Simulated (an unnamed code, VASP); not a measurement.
**H3CO3 in two plane-wave programs**

Wanted: the spread between two codes on one cell, functional and k mesh. The cell is taken from a series of runs on this material, whose earlier steps may have relaxed, scaled, displaced or heated it; both programs get it as it stands.

Main program and level: unnamed code; plane waves, with VASP 6.6.1 beside it; PBEsol.

## 1. Starting point

It takes space group P2_1/c (No. 14, monoclinic). The conventional cell has a = 6.051 Å, b = 3.548 Å, c = 11.827 Å, α = 90.00°, β = 103.16°, γ = 90.00°. Nearest to O lie 1 H at 1.15 Å and 1 C at 1.28 Å. O has 1 C at 1.25 Å nearest. Nearest to O lie 2 H at 1.00 Å. Nearest to C lie 2 O at 1.25 to 1.28 Å and 1 C at 1.56 Å. Nearest to H lie 1 O at 1.00 Å. Nearest to H lie 1 O at 1.15 Å. Farther neighbours and most contacts between anions are not listed.

## 2. The unnamed code: single point, PBEsol

The unnamed code runs on its default PAW (the set named soft_2) files.

With cell and atoms fixed, the geometry can't cause a difference; cores, projectors, grids and the points listed under the comparison can.

input.yaml

```yaml
crystal:
  lattice:
    - [6.0514, 0.0, 0.0]
    - [0.0, 3.5482, 0.0]
    - [-2.6925611454, 0.0, 11.5161720006]
  atoms:
    - { symbol: O, position: [0.9227505291, 0.4330323056, 0.3498501576] }
    - { symbol: O, position: [0.0772494709, 0.9330323056, 0.1501498424] }
    - { symbol: O, position: [0.0772494709, 0.5669676944, 0.6501498424] }
    - { symbol: O, position: [0.9227505291, 0.0669676944, 0.8498501576] }
    - { symbol: O, position: [0.7370391434, 0.7386157506, 0.4681555428] }
    - { symbol: O, position: [0.2629608566, 0.2386157506, 0.0318444572] }
    - { symbol: O, position: [0.2629608566, 0.2613842494, 0.5318444572] }
    - { symbol: O, position: [0.7370391434, 0.7613842494, 0.9681555428] }
    - { symbol: O, position: [0.6382038044, 0.5936757053, 0.1748253698] }
    - { symbol: O, position: [0.3617961956, 0.0936757053, 0.3251746302] }
    - { symbol: O, position: [0.3617961956, 0.4063242947, 0.8251746302] }
    - { symbol: O, position: [0.6382038044, 0.9063242947, 0.6748253698] }
    - { symbol: C, position: [0.8992902728, 0.5529520265, 0.4487426958] }
    - { symbol: C, position: [0.1007097272, 0.0529520265, 0.0512573042] }
    - { symbol: C, position: [0.1007097272, 0.4470479735, 0.5512573042] }
    - { symbol: C, position: [0.8992902728, 0.9470479735, 0.9487426958] }
    - { symbol: H, position: [0.7067050874, 0.6708060007, 0.108568236] }
    - { symbol: H, position: [0.2932949126, 0.1708060007, 0.391431764] }
    - { symbol: H, position: [0.2932949126, 0.3291939993, 0.891431764] }
    - { symbol: H, position: [0.7067050874, 0.8291939993, 0.608568236] }
    - { symbol: H, position: [0.7821036827, 0.5036817301, 0.2689838334] }
    - { symbol: H, position: [0.2178963173, 0.0036817301, 0.2310161666] }
    - { symbol: H, position: [0.2178963173, 0.4963182699, 0.7310161666] }
    - { symbol: H, position: [0.7821036827, 0.9963182699, 0.7689838334] }
    - { symbol: H, position: [0.5094776083, 0.4226573281, 0.1415630472] }
    - { symbol: H, position: [0.4905223917, 0.9226573281, 0.3584369528] }
    - { symbol: H, position: [0.4905223917, 0.5773426719, 0.8584369528] }
    - { symbol: H, position: [0.5094776083, 0.0773426719, 0.6415630472] }
kpoints:
  mp_grid: { grid: [4, 6, 2] }
scf:
  occupations: { method: fixed }
hamiltonian:
  xc: pbesol
  pseudopotentials: { kind: paw, frozen_core: stored }
output:
  forces: false
  stress: false
  efg: { quadrupole_moments_barn: { O: -0.02558, H: 0.00285783 } }
  write_density: true
  write_potential: true
  elf: true
  volumetric_format: npy
```

The run is started by

```bash
> dft run input.yaml --threads 4 --pin off --max-ram 24576MiB --backend cpu --events-out ev --progress --plain --runs-dir out
```

Numbers of over 12 decimals in the logs are rounded to 6 here.

Log:

```text
Warning: <dir> the record states the generating functional pbe (its physics header spells it `PBE`), which answers neither for hamiltonian.xc's functional nor for the pbesol family's, and the run keeps its frozen core as the file was made (hamiltonian.pseudopotentials.frozen_core says where one is remade) — results may be inconsistent (PPs are generated against a specific XC)
Warning: <dir> the record states the generating functional pbe (its physics header spells it `PBE`), which answers neither for hamiltonian.xc's functional nor for the pbesol family's, and the run keeps its frozen core as the file was made (hamiltonian.pseudopotentials.frozen_core says where one is remade) — results may be inconsistent (PPs are generated against a specific XC)
Engine: dft, aarch64-unknown-linux-gnu
Pseudopotentials: kind: paw
Pseudopotential: O, paw, valence charge 6, recommended cutoff 420 eV (normal), O.paw
Pseudopotential: C, paw, valence charge 4, recommended cutoff 420 eV (normal), C.paw
Pseudopotential: H, paw, valence charge 1, recommended cutoff 420 eV (normal), H.paw
Functional definition: PBEsol
  exchange = pbesol_x
  correlation = pbesol_c
Crystal: 28 atoms, lattice volume = 247.270 Å³
Basis set: ecut = 420 eV, 4805 PW (Γ)
Bands: 78, of which v1, the nominal top of the filled ones, is band 50 counted from 1 (49 counted from 0)
Symmetry: 4 space group operations
Space group: P21/c (ITA 14), of the structure as read, at distance tolerance 6.3e-5 Å
k-points: 24 of 48
Non-local potential: O, projectors of the file, l = 0: 2, l = 1: 2, l = 2: 1
Non-local potential: C, projectors of the file, l = 0: 2, l = 1: 2, l = 2: 1
Non-local potential: H, projectors of the file, l = 0: 2, l = 1: 1
PAW form: soft (Blöchl's): semilocal exchange-correlation on the pseudo side does not see the compensation charge
PAW frozen core: O, as the file was generated: the input asks for it (`frozen_core: stored`)
PAW frozen core: C, as the file was generated: the input asks for it (`frozen_core: stored`)
PAW one-centre angular grid: O, 110 points (default); XC on 64 Gauss nodes
PAW one-centre angular grid: C, 110 points (default); XC on 64 Gauss nodes
PAW one-centre angular grid: H, 110 points (default); XC on 64 Gauss nodes
Initial density: superposition of atomic densities (neutral atoms: chi_scale 0, normalization atom), corrected by the library's trained network
Initial wavefunctions: pseudopotential atomic-orbital guess
Functional: x = pbesol(κ = 0.804, μ = 0.123457), c = pbesol(β = 0.046)
SCF iter   1: F=—  HF=-7904.771064 eV  |F-HF|=—  |Δ(HF+E_count)|=         —  Δρ=1.05e-2  dr2=1.97e-1  ethr=1.77e-3  ⟨swp⟩=4.5  Hψ=6353  notcnv=0  defer=621
preconditioner: auto → Resta (q_TF=auto, 2.346 Å⁻¹)  ε∞=2.7  [insulator: Δε(μ)=3.497 eV  Ē_g=18.205 eV  n_scr=58 (ndim 8)  ℏωp=23.6 eV  f_vac=0.141  ε∞_Penn≈2.7]
SCF iter   2: F=—  HF=-7904.716627 eV  |F-HF|=—  |Δ(HF+E_count)|=   5.44e-2  Δρ=3.08e-3  dr2=1.79e-2  ethr=1.97e-4  ⟨swp⟩=2.2  Hψ=3161  notcnv=0  defer=624
SCF iter   3: F=—  HF=-7904.713731 eV  |F-HF|=—  |Δ(HF+E_count)|=   2.90e-3  Δρ=1.39e-3  dr2=3.83e-3  ethr=1.79e-5  ⟨swp⟩=2.0  Hψ=2490  notcnv=0  defer=624
SCF iter   4: F=—  HF=-7904.713927 eV  |F-HF|=—  |Δ(HF+E_count)|=   1.96e-4  Δρ=6.59e-4  dr2=1.03e-3  ethr=3.83e-6  ⟨swp⟩=2.6  Hψ=2131  notcnv=0  defer=624
SCF iter   5: F=—  HF=-7904.713951 eV  |F-HF|=—  |Δ(HF+E_count)|=   2.40e-5  Δρ=2.91e-4  dr2=2.12e-4  ethr=1.03e-6  ⟨swp⟩=2.0  Hψ=2212  notcnv=0  defer=624
SCF iter   6: F=—  HF=-7904.713934 eV  |F-HF|=—  |Δ(HF+E_count)|=   1.67e-5  Δρ=7.67e-5  dr2=1.04e-5  ethr=2.12e-7  ⟨swp⟩=2.0  Hψ=2206  notcnv=0  defer=533
SCF iter   7: F=—  HF=-7904.713916 eV  |F-HF|=—  |Δ(HF+E_count)|=   1.79e-5  Δρ=3.61e-5  dr2=2.97e-6  ethr=1.04e-8  ⟨swp⟩=2.0  Hψ=2410  notcnv=0  defer=530
SCF iter   8: F=—  HF=-7904.713918 eV  |F-HF|=—  |Δ(HF+E_count)|=   1.44e-6  Δρ=8.65e-6  dr2=1.05e-7  ethr=2.97e-9  ⟨swp⟩=2.0  Hψ=2416  notcnv=0  defer=530
SCF iter   9: F=-7904.713918 eV  HF=-7904.713918 eV  |F-HF|=1.14e-8  |Δ(HF+E_count)|=   2.35e-7  Δρ=1.96e-6  dr2=7.69e-9  ethr=1.00e-10  ⟨swp⟩=12.3  Hψ=9333  notcnv=0
SCF 1 converged in 9 iterations: F = -7904.713918 eV  dr2 = 7.69e-9
  greatest PAW one-centre occupation: 0.872 electrons in one spin orbital (limit 2), on the O atom at site 7 (counted from 0), in its partial waves of l = 0
SCF converged after 9 iterations
Free energy (F): -7904.713918 eV
Harris-Foulkes:  -7904.713918 eV  (|F-HF|=1.14e-8)
Internal energy: -7904.713918 eV  (E = F + TS)
E sigma→0 (E₀):  -7904.713918 eV
Fermi energy:    0.156551 eV
--- Per-component energies (eV) ---
  E_band       = -773.871975
  E_kinetic    = 2608.615068
  E_local      = -6901.648891  (includes V_loc(G=0)·N_el)
  E_nonlocal   = 703.816679
  E_hartree    = 2379.345631
  E_xc         = -1154.324007
  E_vxc        = -1474.300966  (∫ρ·V_xc dr)
  E_paw        = -2220.657885  (= ΣΔE_a)
  E_vpaw       = -469.063959  (= ΣTr[D̂ρ^β])
  E_aug_tail   = 0.017581  (compensation charges beyond the density's cutoff)
  E_ewald      = -3319.878095
  E_smearing   = -0.000000  (= −TS)
  E_closure    = 0.000000  (closes the sum)
  Σ components = -7904.713918   (vs F -7904.713918, Δ=0.00e0)
--- PAW observables at the nuclei: V_zz in 10²¹ V/m², potentials from the cell's mean, atoms counted from 1 ---
  atom   1  O  V_zz =   +10.895927   η = 0.6131   by run symmetry: allowed   C_q = -6.7394 MHz
            electrostatic potential = -614.700091 V   contact ρ = none
  atom   2  O  V_zz =   +10.895927   η = 0.6131   by run symmetry: allowed   C_q = -6.7394 MHz
            electrostatic potential = -614.700091 V   contact ρ = none
  atom   3  O  V_zz =   +10.895927   η = 0.6131   by run symmetry: allowed   C_q = -6.7394 MHz
            electrostatic potential = -614.700091 V   contact ρ = none
  atom   4  O  V_zz =   +10.895927   η = 0.6131   by run symmetry: allowed   C_q = -6.7394 MHz
            electrostatic potential = -614.700091 V   contact ρ = none
  atom   5  O  V_zz =   -12.333270   η = 0.4062   by run symmetry: allowed   C_q = +7.6284 MHz
            electrostatic potential = -615.141255 V   contact ρ = none
  atom   6  O  V_zz =   -12.333270   η = 0.4062   by run symmetry: allowed   C_q = +7.6284 MHz
            electrostatic potential = -615.141255 V   contact ρ = none
  atom   7  O  V_zz =   -12.333270   η = 0.4062   by run symmetry: allowed   C_q = +7.6284 MHz
            electrostatic potential = -615.141255 V   contact ρ = none
  atom   8  O  V_zz =   -12.333270   η = 0.4062   by run symmetry: allowed   C_q = +7.6284 MHz
            electrostatic potential = -615.141255 V   contact ρ = none
  atom   9  O  V_zz =   -13.672491   η = 0.5556   by run symmetry: allowed   C_q = +8.4567 MHz
            electrostatic potential = -614.762734 V   contact ρ = none
  atom  10  O  V_zz =   -13.672491   η = 0.5556   by run symmetry: allowed   C_q = +8.4567 MHz
            electrostatic potential = -614.762734 V   contact ρ = none
  atom  11  O  V_zz =   -13.672491   η = 0.5556   by run symmetry: allowed   C_q = +8.4567 MHz
            electrostatic potential = -614.762734 V   contact ρ = none
  atom  12  O  V_zz =   -13.672491   η = 0.5556   by run symmetry: allowed   C_q = +8.4567 MHz
            electrostatic potential = -614.762734 V   contact ρ = none
  atom  13  C  V_zz =    +3.171087   η = 0.5236   by run symmetry: allowed
            electrostatic potential = -405.140800 V   contact ρ = none
  atom  14  C  V_zz =    +3.171087   η = 0.5236   by run symmetry: allowed
            electrostatic potential = -405.140800 V   contact ρ = none
  atom  15  C  V_zz =    +3.171087   η = 0.5236   by run symmetry: allowed
            electrostatic potential = -405.140800 V   contact ρ = none
  atom  16  C  V_zz =    +3.171087   η = 0.5236   by run symmetry: allowed
            electrostatic potential = -405.140800 V   contact ρ = none
  atom  17  H  V_zz =    +2.874918   η = 0.1241   by run symmetry: allowed   C_q = +0.1987 MHz
            electrostatic potential = -33.338336 V   contact ρ = none
  atom  18  H  V_zz =    +2.874918   η = 0.1241   by run symmetry: allowed   C_q = +0.1987 MHz
            electrostatic potential = -33.338336 V   contact ρ = none
  atom  19  H  V_zz =    +2.874918   η = 0.1241   by run symmetry: allowed   C_q = +0.1987 MHz
            electrostatic potential = -33.338336 V   contact ρ = none
  atom  20  H  V_zz =    +2.874918   η = 0.1241   by run symmetry: allowed   C_q = +0.1987 MHz
            electrostatic potential = -33.338336 V   contact ρ = none
  atom  21  H  V_zz =    +0.559546   η = 0.1955   by run symmetry: allowed   C_q = +0.0387 MHz
            electrostatic potential = -32.719631 V   contact ρ = none
  atom  22  H  V_zz =    +0.559546   η = 0.1955   by run symmetry: allowed   C_q = +0.0387 MHz
            electrostatic potential = -32.719631 V   contact ρ = none
  atom  23  H  V_zz =    +0.559546   η = 0.1955   by run symmetry: allowed   C_q = +0.0387 MHz
            electrostatic potential = -32.719631 V   contact ρ = none
  atom  24  H  V_zz =    +0.559546   η = 0.1955   by run symmetry: allowed   C_q = +0.0387 MHz
            electrostatic potential = -32.719631 V   contact ρ = none
  atom  25  H  V_zz =    +3.206773   η = 0.1229   by run symmetry: allowed   C_q = +0.2216 MHz
            electrostatic potential = -33.291345 V   contact ρ = none
  atom  26  H  V_zz =    +3.206773   η = 0.1229   by run symmetry: allowed   C_q = +0.2216 MHz
            electrostatic potential = -33.291345 V   contact ρ = none
  atom  27  H  V_zz =    +3.206773   η = 0.1229   by run symmetry: allowed   C_q = +0.2216 MHz
            electrostatic potential = -33.291345 V   contact ρ = none
  atom  28  H  V_zz =    +3.206773   η = 0.1229   by run symmetry: allowed   C_q = +0.2216 MHz
            electrostatic potential = -33.291345 V   contact ρ = none
--- Band table (eV; the first three rows and the last of 24) ---
  k-point 0: bands = [... 46 lower, -0.8070, -0.4476, -0.0120, 0.1383, 3.7403, 3.7775, 6.2229, 7.1325, ... 24 higher]
  k-point 1: bands = [... 46 lower, -0.5617, -0.5617, 0.0590, 0.0590, 3.7606, 3.7606, 6.5080, 6.5080, ... 24 higher]
  k-point 2: bands = [... 46 lower, -0.7960, -0.4880, -0.0049, 0.1166, 3.8689, 3.9052, 6.6658, 7.2050, ... 24 higher]
  k-point 23: bands = [... 46 lower, -0.6984, -0.6984, 0.0388, 0.0388, 4.0730, 4.0730, 7.6460, 7.6460, ... 24 higher]
```

Run time: 6.4 s. Hardware: 4 threads of Arm Neoverse V2, shared host; peak memory 0.88 GiB.

(Part 1 of 2 ends here.)

[Lines on the potential files, build, host, timing and source positions are cut from VASP's logs without a mark.]

[Logs are printed without paths, hosts, clocks, repeated set-up lines and the standing remarks that a program may print on its own settings, such as how far it seeks lower states.]

[Hosts, paths, dates, database ids (printed as entryN), source tags and the programs' standing remarks are cut or masked in the printed files.]

[VASP runs that did not converge can be left out without a line of their own.]
